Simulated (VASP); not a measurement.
**YI under changes of volume**

One of the cells (38.291 Å³/atom); the others are scaled copies at fixed shape and fractional positions:

```
CELL_PARAMETERS angstrom
3.98217 0.00000 0.00000
-1.99109 3.44866 0.00000
0.00000 0.00000 11.15285
ATOMIC_POSITIONS crystal
I 0.66667 0.33333 0.18002
I 0.33333 0.66667 0.81998
Y 0.33333 0.66667 0.37327
Y 0.66667 0.33333 0.62673
```

The cell comes from a database or a generator and needn't be the stable form of this composition.

- Program: VASP 6.6.1
- Functional: PBE
- Potentials or basis: VASP PAW PBE potentials, release 64 (I, Y_sv)
- Cutoff: 520 eV
- k mesh: 8 × 8 × 3
- Occupations: fermi-dirac, width 0.05 eV
- Spin: no spin polarisation

| volume (Å³/atom) | energy over the lowest point (meV/atom) | pressure (GPa) | largest force (eV/Å) |
| --- | --- | --- | --- |
| 35.288 | 13.67 | 2.3 | 0.341 |
| 36.039 | 4.86 | 1.5 | 0.203 |
| 36.789 | 0.00 | 0.7 | 0.085 |
| 38.291 | 0.69 | -0.7 | 0.158 |
| 39.042 | 5.58 | -1.3 | 0.256 |
| 39.793 | ? | ? | ? |

Question: What does the run at 39.793 Å³/atom give?

Answer: Energy over the lowest point 13.11 meV/atom; pressure -1.9 GPa; largest force 0.351 eV/Å.

Worked out: A Birch-Murnaghan fit of order 3 (a polynomial in V^(-2/3)) to the other rows has its minimum at 37.45 Å³/atom with B0 = V·E''(V) = 35 GPa and B' = 4.0 at fixed shape and positions, which overstates the stiffness. It gives 13.13 meV/atom at 39.793 Å³/atom, against the run's 13.11, and -dE/dV = -1.9 GPa, against -1.9.

Energies are extrapolated to zero smearing.

Caveats: this functional lacks dispersion, which binds the layers, so the pressure and a relaxed spacing across them are unreliable.

Timing: 6 timed runs behind this (PBE equation of state; inputs of 4 atoms) took 86 to 95 s of wall time each (median 90 s), on one MPI rank of Intel Xeon Platinum 8559C (Emerald Rapids). Launch command: `mpirun -np 1 vasp_std > vasp.out`. The hosts were shared, so the times are rough.
